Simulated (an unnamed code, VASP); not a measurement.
# Cross-check of MnAs between VASP and the unnamed code, part 2 of 2

Wanted: the spread between two codes on one cell, functional and k mesh. The cell is taken from a series of VASP runs on this material, whose earlier steps may have relaxed, scaled or displaced it; both programs get it as it stands.

VASP 6.6.1 and the unnamed code.

So far: The starting structure; VASP: relaxation of cell and atoms, PBEsol, DFT+U.

### Step 3. The unnamed code: relaxation of cell and atoms, PBEsol, DFT+U

Level of this step: the unnamed code beside VASP: Kohn-Sham DFT, plane waves, PBEsol, DFT+U (unnamed code).

The unnamed code runs on its default PAW (the set named soft_2) files.

The same cell, functional, mesh and smearing now go to the unnamed code, which takes its cutoff from its data sets.

input.yaml

```yaml
crystal:
  lattice:
    - [3.7895232652, 0.0, 0.0]
    - [-1.8947616326, 3.2818234158, 0.0]
    - [0.0, 0.0, 5.9359493834]
  atoms:
    - { symbol: As, position: [0.3333333333, 0.6666666667, 0.25] }
    - { symbol: As, position: [0.6666666667, 0.3333333333, 0.75] }
    - { symbol: Mn, position: [0.0, 0.0, 0.5], spin: 4.0 }
    - { symbol: Mn, position: [0.0, 0.0, 0.0], spin: 4.0 }
hamiltonian:
  xc: pbesol
  pseudopotentials: { kind: paw }
  hubbard: { sites: [{ species: Mn, l: d, u_eff: 3.9 }] }
magnetization:
  spin_polarized: true
kpoints:
  mp_grid: { grid: [12, 12, 6] }
scf:
  occupations: { method: methfessel_paxton, width: 0.15 }
relax:
  f_tol: 0.01
  max_steps: 60
  cell: { stress_tol: 0.05 }
output:
  forces: true
  stress: true
```

Launch:

```console
$ dft run input.yaml --threads 4 --pin off --max-ram 9216MiB --backend cpu --events-out ev --progress --plain --runs-dir out
```

Numbers of over 12 decimals in the logs are rounded to 6 here.

What it wrote:

```text
As: projections on atomic orbitals take those of the free atom [Ar] 3d10 4s2 4p3, of charge +0.00 (hamiltonian.pseudopotentials.projection_atoms); the dataset's partial waves leave at most 1.7e-6 of an orbital's norm unspanned inside its sphere
Mn: projections on atomic orbitals take those of the free atom [Ne] 3s2 3p6 3d5 4s2, of charge +0.00 (hamiltonian.pseudopotentials.projection_atoms); the dataset's partial waves leave at most 9.0e-7 of an orbital's norm unspanned inside its sphere
Engine: dft, aarch64-unknown-linux-gnu
Pseudopotentials: kind: paw
Pseudopotential: As, paw, valence charge 15, recommended cutoff 420 eV (normal), As.paw
Pseudopotential: Mn, paw, valence charge 15, recommended cutoff 420 eV (normal), Mn.paw
Functional definition: PBEsol
  exchange = pbesol_x
  correlation = pbesol_c
Crystal: 4 atoms, lattice volume = 73.823 Å³
Basis set: ecut = 420 eV, 1459 PW (Γ), exchange–correlation on 54×54×80 points (8 copies of the dense FFT grid, shifted against one another)
Bands: 41, of which v1, the nominal top of the filled ones, is band 30 counted from 1 (29 counted from 0)
Symmetry: 24 space group operations
Space group: P63/mmc (ITA 194), of the structure as read, at distance tolerance 4.2e-5 Å
Magnetic group: BNS 194.263 (UNI 1493), of the structure as read, at distance tolerance 4.2e-5 Å
k-points: 76 of 864
Non-local potential: As, projectors of the file, l = 0: 2, l = 1: 2, l = 2: 3, l = 3: 1
Non-local potential: Mn, projectors of the file, l = 0: 3, l = 1: 2, l = 2: 3, l = 3: 1
PAW form: soft (Blöchl's): semilocal exchange-correlation on the pseudo side does not see the compensation charge
PAW frozen core: As, regenerated for the run's functional, and the local potential with it (the file was generated under x = pbe(κ = 0.804, μ = 0.219515), c = pbe(β = 0.066725))
PAW frozen core: Mn, regenerated for the run's functional, and the local potential with it (the file was generated under x = pbe(κ = 0.804, μ = 0.219515), c = pbe(β = 0.066725))
PAW one-centre angular grid: As, 590 points (default); XC on 64 Gauss nodes
PAW one-centre angular grid: Mn, 590 points (default); XC on 64 Gauss nodes
Initial density: superposition of atomic densities (chi_scale 0.1, normalization cell)
Starting moments: Σ|m| = 8 μB on 2 of 4 sites
Initial wavefunctions: pseudopotential atomic-orbital guess
Functional: x = pbesol(κ = 0.804, μ = 0.123457), c = pbesol(β = 0.046)
iter 1 solved again at ethr=4.31e-4 eV; its pass at ethr=3.10e-3 eV (dr2=2.58e-1 eV) is discarded
SCF iter   1: F=—  HF=-17360.259514 eV  |F-HF|=—  |Δ(HF+E_count)|=         —  Δρ=3.45e-2 (↑3.45e-2 ↓3.30e-2)  dr2=2.60e-1  dr2_m=6.97e-1  M=8.075 μB ∫|m|=9.109 μB  β_m=1.00  ethr=4.31e-4  ⟨swp⟩=1.1  Hψ=28009  notcnv=0
preconditioner: auto → Kerker (q_TF=auto, 2.636 Å⁻¹)  [metal: Δε(μ)=0.032 eV  Ē_g=9.082 eV  σ=0.150 eV  W_gap=0.12  n_scr=22 (ndim 8)  ℏωp=21.2 eV  f_vac=0.000  D(μ)=1.31/eV (n_scr^D=2)]
spin=Collinear: Kerker preconditioning applied to the charge; magnetization (m = ρ↑ − ρ↓) channel mixes plain (no charge-response kernel on spin).
SCF iter   2: F=—  HF=-17360.465978 eV  |F-HF|=—  |Δ(HF+E_count)|=         —  Δρ=9.67e-3 (↑8.52e-3 ↓9.67e-3)  dr2=1.80e-1  dr2_m=7.66e-3  M=8.040 μB ∫|m|=9.332 μB  β_m=1.00  ethr=4.31e-4  ⟨swp⟩=2.1  Hψ=9207  notcnv=0
Mixer restart at iter 2: flushing history
SCF iter   3: F=—  HF=-17360.579725 eV  |F-HF|=—  |Δ(HF+E_count)|=   1.14e-1  Δρ=7.06e-3 (↑6.87e-3 ↓7.06e-3)  dr2=1.21e-1  dr2_m=1.20e-3  M=8.038 μB ∫|m|=9.386 μB  β_m=1.00  ethr=3.00e-4  ⟨swp⟩=1.5  Hψ=7679  notcnv=0  defer=2
SCF iter   4: F=—  HF=-17360.627345 eV  |F-HF|=—  |Δ(HF+E_count)|=   4.76e-2  Δρ=2.13e-3 (↑2.13e-3 ↓1.42e-3)  dr2=5.20e-3  dr2_m=2.03e-4  M=8.041 μB ∫|m|=9.406 μB  β_m=1.00  ethr=2.01e-4  ⟨swp⟩=2.0  Hψ=9438  notcnv=0  defer=5
SCF iter   5: F=—  HF=-17360.663958 eV  |F-HF|=—  |Δ(HF+E_count)|=   3.66e-2  Δρ=1.16e-3 (↑1.16e-3 ↓1.08e-3)  dr2=3.47e-3  dr2_m=1.87e-4  M=8.042 μB ∫|m|=9.413 μB  β_m=1.00  ethr=8.67e-6  ⟨swp⟩=1.5  Hψ=8510  notcnv=0  defer=7
SCF iter   6: F=—  HF=-17360.682030 eV  |F-HF|=—  |Δ(HF+E_count)|=   1.81e-2  Δρ=1.01e-3 (↑1.01e-3 ↓6.42e-4)  dr2=2.77e-3  dr2_m=7.95e-5  M=8.044 μB ∫|m|=9.415 μB  β_m=1.00  ethr=5.78e-6  ⟨swp⟩=1.6  Hψ=7625  notcnv=0  defer=8
SCF iter   7: F=—  HF=-17360.691602 eV  |F-HF|=—  |Δ(HF+E_count)|=   9.57e-3  Δρ=4.10e-4 (↑2.80e-4 ↓4.10e-4)  dr2=1.96e-4  dr2_m=1.48e-5  M=8.045 μB ∫|m|=9.422 μB  β_m=1.00  ethr=4.62e-6  ⟨swp⟩=2.1  Hψ=9194  notcnv=0  defer=11
SCF iter   8: F=—  HF=-17360.696636 eV  |F-HF|=—  |Δ(HF+E_count)|=   5.03e-3  Δρ=2.34e-4 (↑1.80e-4 ↓2.34e-4)  dr2=3.43e-5  dr2_m=1.14e-5  M=8.045 μB ∫|m|=9.424 μB  β_m=0.30  ethr=3.26e-7  ⟨swp⟩=2.1  Hψ=9727  notcnv=0  defer=19
Mixer restart at iter 8: flushing history
spin-set hold released at iteration 8 (site moments contracting): the magnetisation degrees of freedom join the quasi-Newton model from the next iteration; the mixer history was flushed
SCF iter   9: F=—  HF=-17360.699334 eV  |F-HF|=—  |Δ(HF+E_count)|=   2.70e-3  Δρ=2.10e-4 (↑1.96e-4 ↓2.10e-4)  dr2=2.36e-5  dr2_m=1.66e-5  M=8.046 μB ∫|m|=9.425 μB  β_m=0.65  ethr=5.72e-8  ⟨swp⟩=2.0  Hψ=10515  notcnv=0  defer=34
[...]
SCF iter   5: F=—  HF=-17360.665980 eV  |F-HF|=—  |Δ(HF+E_count)|=   3.72e-2  Δρ=1.14e-3 (↑1.14e-3 ↓1.07e-3)  dr2=3.40e-3  dr2_m=1.95e-4  M=8.048 μB ∫|m|=9.455 μB  β_m=1.00  ethr=8.47e-6  ⟨swp⟩=1.5  Hψ=8508  notcnv=0  defer=5
SCF iter   6: F=—  HF=-17360.684325 eV  |F-HF|=—  |Δ(HF+E_count)|=   1.83e-2  Δρ=9.97e-4 (↑9.97e-4 ↓6.30e-4)  dr2=2.71e-3  dr2_m=8.18e-5  M=8.049 μB ∫|m|=9.457 μB  β_m=1.00  ethr=5.67e-6  ⟨swp⟩=1.6  Hψ=7514  notcnv=0  defer=7
SCF iter   7: F=—  HF=-17360.694054 eV  |F-HF|=—  |Δ(HF+E_count)|=   9.73e-3  Δρ=4.30e-4 (↑2.92e-4 ↓4.30e-4)  dr2=2.26e-4  dr2_m=1.53e-5  M=8.051 μB ∫|m|=9.464 μB  β_m=1.00  ethr=4.51e-6  ⟨swp⟩=2.0  Hψ=9228  notcnv=0  defer=16
SCF iter   8: F=—  HF=-17360.699177 eV  |F-HF|=—  |Δ(HF+E_count)|=   5.12e-3  Δρ=2.45e-4 (↑1.84e-4 ↓2.45e-4)  dr2=3.61e-5  dr2_m=1.34e-5  M=8.051 μB ∫|m|=9.467 μB  β_m=0.30  ethr=3.77e-7  ⟨swp⟩=2.0  Hψ=9360  notcnv=0  defer=20
Mixer restart at iter 8: flushing history
spin-set hold released at iteration 8 (site moments contracting): the magnetisation degrees of freedom join the quasi-Newton model from the next iteration; the mixer history was flushed
SCF iter   9: F=—  HF=-17360.701924 eV  |F-HF|=—  |Δ(HF+E_count)|=   2.75e-3  Δρ=2.19e-4 (↑2.06e-4 ↓2.19e-4)  dr2=2.33e-5  dr2_m=1.97e-5  M=8.052 μB ∫|m|=9.468 μB  β_m=0.65  ethr=6.02e-8  ⟨swp⟩=2.0  Hψ=10551  notcnv=0  defer=38
SCF iter  10: F=—  HF=-17360.697766 eV  |F-HF|=—  |Δ(HF+E_count)|=         —  Δρ=1.08e-4 (↑7.51e-5 ↓1.08e-4)  dr2=8.26e-6  dr2_m=2.51e-6  M=8.049 μB ∫|m|=9.471 μB  β_m=0.65  ethr=3.88e-8  ⟨swp⟩=2.1  Hψ=10732  notcnv=0  defer=43
Mixer restart at iter 10: flushing history
iteration 10: the input's own smearing fills from here on; a Gaussian of 0.15 eV has filled iterations ahead of it
SCF iter  11: F=—  HF=-17360.697770 eV  |F-HF|=—  |Δ(HF+E_count)|=   3.77e-6  S|Δr|=    0.00e0  Δρ=5.93e-5 (↑5.93e-5 ↓5.13e-5)  dr2=6.90e-6  dr2_m=7.27e-7  M=8.049 μB ∫|m|=9.471 μB  β_m=0.67  ethr=1.38e-8  ⟨swp⟩=2.0  Hψ=10524  notcnv=0  defer=62
SCF iter  12: F=—  HF=-17360.697770 eV  |F-HF|=—  |Δ(HF+E_count)|=   1.17e-7  S|Δr|=    0.00e0  Δρ=3.02e-5 (↑3.02e-5 ↓2.90e-5)  dr2=1.34e-6  dr2_m=1.80e-7  M=8.049 μB ∫|m|=9.471 μB  β_m=0.74  ethr=1.15e-8  ⟨swp⟩=2.2  Hψ=9257  notcnv=0  defer=62
SCF iter  13: F=—  HF=-17360.697770 eV  |F-HF|=—  |Δ(HF+E_count)|=   2.34e-7  S|Δr|=    0.00e0  Δρ=1.09e-5 (↑1.09e-5 ↓6.17e-6)  dr2=1.79e-7  dr2_m=1.30e-8  M=8.049 μB ∫|m|=9.471 μB  β_m=0.87  ethr=2.24e-9  ⟨swp⟩=2.0  Hψ=7895  notcnv=0  defer=62
SCF iter  14: F=-17360.697770 eV  HF=-17360.697770 eV  |F-HF|=2.91e-9  |Δ(HF+E_count)|=   1.09e-8  S|Δr|=    0.00e0  Δρ=1.78e-6 (↑1.78e-6 ↓1.61e-6)  dr2=1.18e-8  dr2_m=2.27e-10  M=8.049 μB ∫|m|=9.471 μB  ethr=1.67e-10  ⟨swp⟩=3.0  Hψ=13381  notcnv=0
SCF 1 converged in 14 iterations: F = -17360.697770 eV  dr2 = 1.18e-8
a single-point calculation of the run's input, under the relaxation's own `scf.mixing.negative_modes` where the relaxation goes by `scf.lower_state_search: light` itself or types `scf.max_iter`, was made at the relaxed geometry, from the atoms, in 14 SCF iterations in all. It converged +0.0 meV from the relaxation's final energy, with moments (-0.26, -0.26, 4.16, 4.16 Bohr magnetons, atom by atom), which does not count as lower, and the relaxation's result stands. No further magnetic order was relaxed to its end, and one can end lower (see `relax.adjacent_minimum`). Of the state that the single point found these notices stand: [rest of the remark cut]
SCF converged after 7 iterations
Stability not checked: this state was not tested for a lower state beside it, because cold or Methfessel-Paxton smearing, or corrected tetrahedra, fill the levels in a way that the test cannot read (fill_not_monotonic; see scf.lower_state_search)
Magnetization: 8.0488 μB (34.0244 up, 25.9756 down)
Absolute magnetization: 9.4659 μB (∫|ρ↑−ρ↓|, with the PAW one-centre terms)
Spin contamination: 0.7090 ħ² per cell (⟨S²⟩ above its minimum at these occupations)
Per-site moments (μB) at R_I (Å): [(-0.263498, 1.094769), (-0.263498, 1.094769), (4.163263, 1.094769), (4.163263, 1.094769)]
Free energy (F): -17360.697770 eV
Harris-Foulkes:  -17360.697770 eV  (|F-HF|=0.00e0)
Internal energy: -17360.696900 eV  (E = F + TS)
E sigma→0 (E₀):  -17360.697553 eV
Entropy (-TS):   -0.000870 eV (-0.217 meV/atom)
Fermi energy:    11.765426 eV
--- Per-component energies (eV) ---
  E_band       = -1023.022135
  E_kinetic    = 804.333013
  E_local      = -7485.335862  (includes V_loc(G=0)·N_el)
  E_nonlocal   = -834.070349
  E_hartree    = 3548.692627
  E_xc         = -378.705219
  E_vxc        = -442.751044  (∫ρ·V_xc dr)
  E_hubbard    = 2.178706  (on-site DFT+U / exact-exchange correction)
  E_vhub       = -16.626001  (the Hubbard potential's part of the band-sum identity)
  E_paw        = -6135.921803  (= ΣΔE_a)
  E_vpaw       = -145.956907  (= ΣTr[D̂ρ^β])
  E_aug_tail   = -0.000006  (compensation charges beyond the density's cutoff)
  E_ewald      = -6884.140167
  E_core_change = 2.272158  (= ΣΔE_core)
  E_smearing   = -0.000870  (= −TS)
  E_closure    = -0.000000  (closes the sum)
  Σ components = -17360.697770   (vs F -17360.697770, Δ=0.00e0)
--- Forces (eV/Å), atoms counted from 1 ---
  atom   1  As    -0.00000000     0.00000000    -0.00000000
  atom   2  As    -0.00000000     0.00000000     0.00000000
  atom   3  Mn     0.00000000    -0.00000000     0.00000000
  atom   4  Mn    -0.00000000     0.00000000     0.00000000
  max |Σ_I F_I| component: 3.47e-18 eV/Å
--- Stress (GPa, compression-positive) ---
       -0.000558      -0.000000      -0.000000
       -0.000000      -0.000558      -0.000000
       -0.000000      -0.000000       0.000353
  P = ⅓ Tr σ = -0.0003 GPa (-0.003 kbar)
--- Relaxed structure (3 steps of the walk, 3 accepted, 1 SCFs on fresh bases) ---
  F+E_penalty+E_count = -17360.69777019 eV   max|allowed force component| = 5.204e-18 eV/Å   (the final SCF, on the basis selected at the relaxed cell)
  cell:  # Å, volume = 74.6684 Å³
    - [3.810096, 0.0, 0]
    - [-1.905048, 3.299640, 3.638615189011163e-19]
    - [0, 6.581291206389257e-19, 5.939291]
  atoms:
    - { symbol: As, position: [0.333333, 0.666667, 0.25] }
    - { symbol: As, position: [0.666667, 0.333333, 0.750000] }
    - { symbol: Mn, position: [0, 0, 0.5] }
    - { symbol: Mn, position: [0, 0, 0] }
```

The job ended after 32 s (4 threads of Arm Neoverse V2, shared host; peak memory 0.79 GiB).

### Step 4. Differences

Known differences besides the potentials themselves: U acts on the PAW sphere in VASP and on atomic orbitals in the unnamed code, so only states and trends compare; both relaxations stop at a tolerance, which leaves soft axes loose, and VASP keeps its plane-wave basis; the data sets hold 60 valence electrons in the unnamed code (default PAW (the set named soft_2) files) and 36 in VASP; the cutoff is 420 eV in the unnamed code and 450 eV in VASP; the unnamed code makes its cores anew for this functional, VASP keeps those of its PBE data sets; the unnamed code adds a Pulay correction to the stress that steers its cell, VASP none; site moments are counted in spheres of each program's own size. Total energies have different zeros and are not compared.

Compared:

```tsv
quantity	unnamed code	VASP	difference
volume (Å³)	74.67	73.86	+1.09 %
edge a after relaxation, in the typed setting (Å)	3.810	3.790	+0.53 %
edge c after relaxation, in the typed setting (Å)	5.939	5.938	+0.02 %
total moment (μB)	8.05	8.04	+0.01
moment on Mn3 (μB)	4.16	4.21	-0.05
moment on Mn4 (μB)	4.16	4.21	-0.05
moment on As1 (μB)	-0.26	-0.23	-0.04
moment on As2 (μB)	-0.26	-0.23	-0.04
```

The walks stopped with 0.00 GPa left in the unnamed code and 0.01 GPa in VASP; each walk ends within a tolerance, so the volume difference is uncertain by about these residues over the bulk modulus, most in soft cells.

### Step 5. What came out

* difference in volume (relaxation of cell and atoms, PBEsol, DFT+U): 1.1 %

In words: The difference in volume is 1.1 % (relaxation of cell and atoms, PBEsol, DFT+U). How closely two codes agree says nothing of how well the functional describes the real material.

[Lines on the potential files, build, host, timing and source positions are cut from VASP's logs without a mark.]

[Logs are printed without paths, hosts, clocks, repeated set-up lines and the standing remarks that a program may print on its own settings, such as how far it seeks lower states.]

[Hosts, paths, dates, database ids (printed as entryN), source tags and the programs' standing remarks are cut or masked in the printed files.]
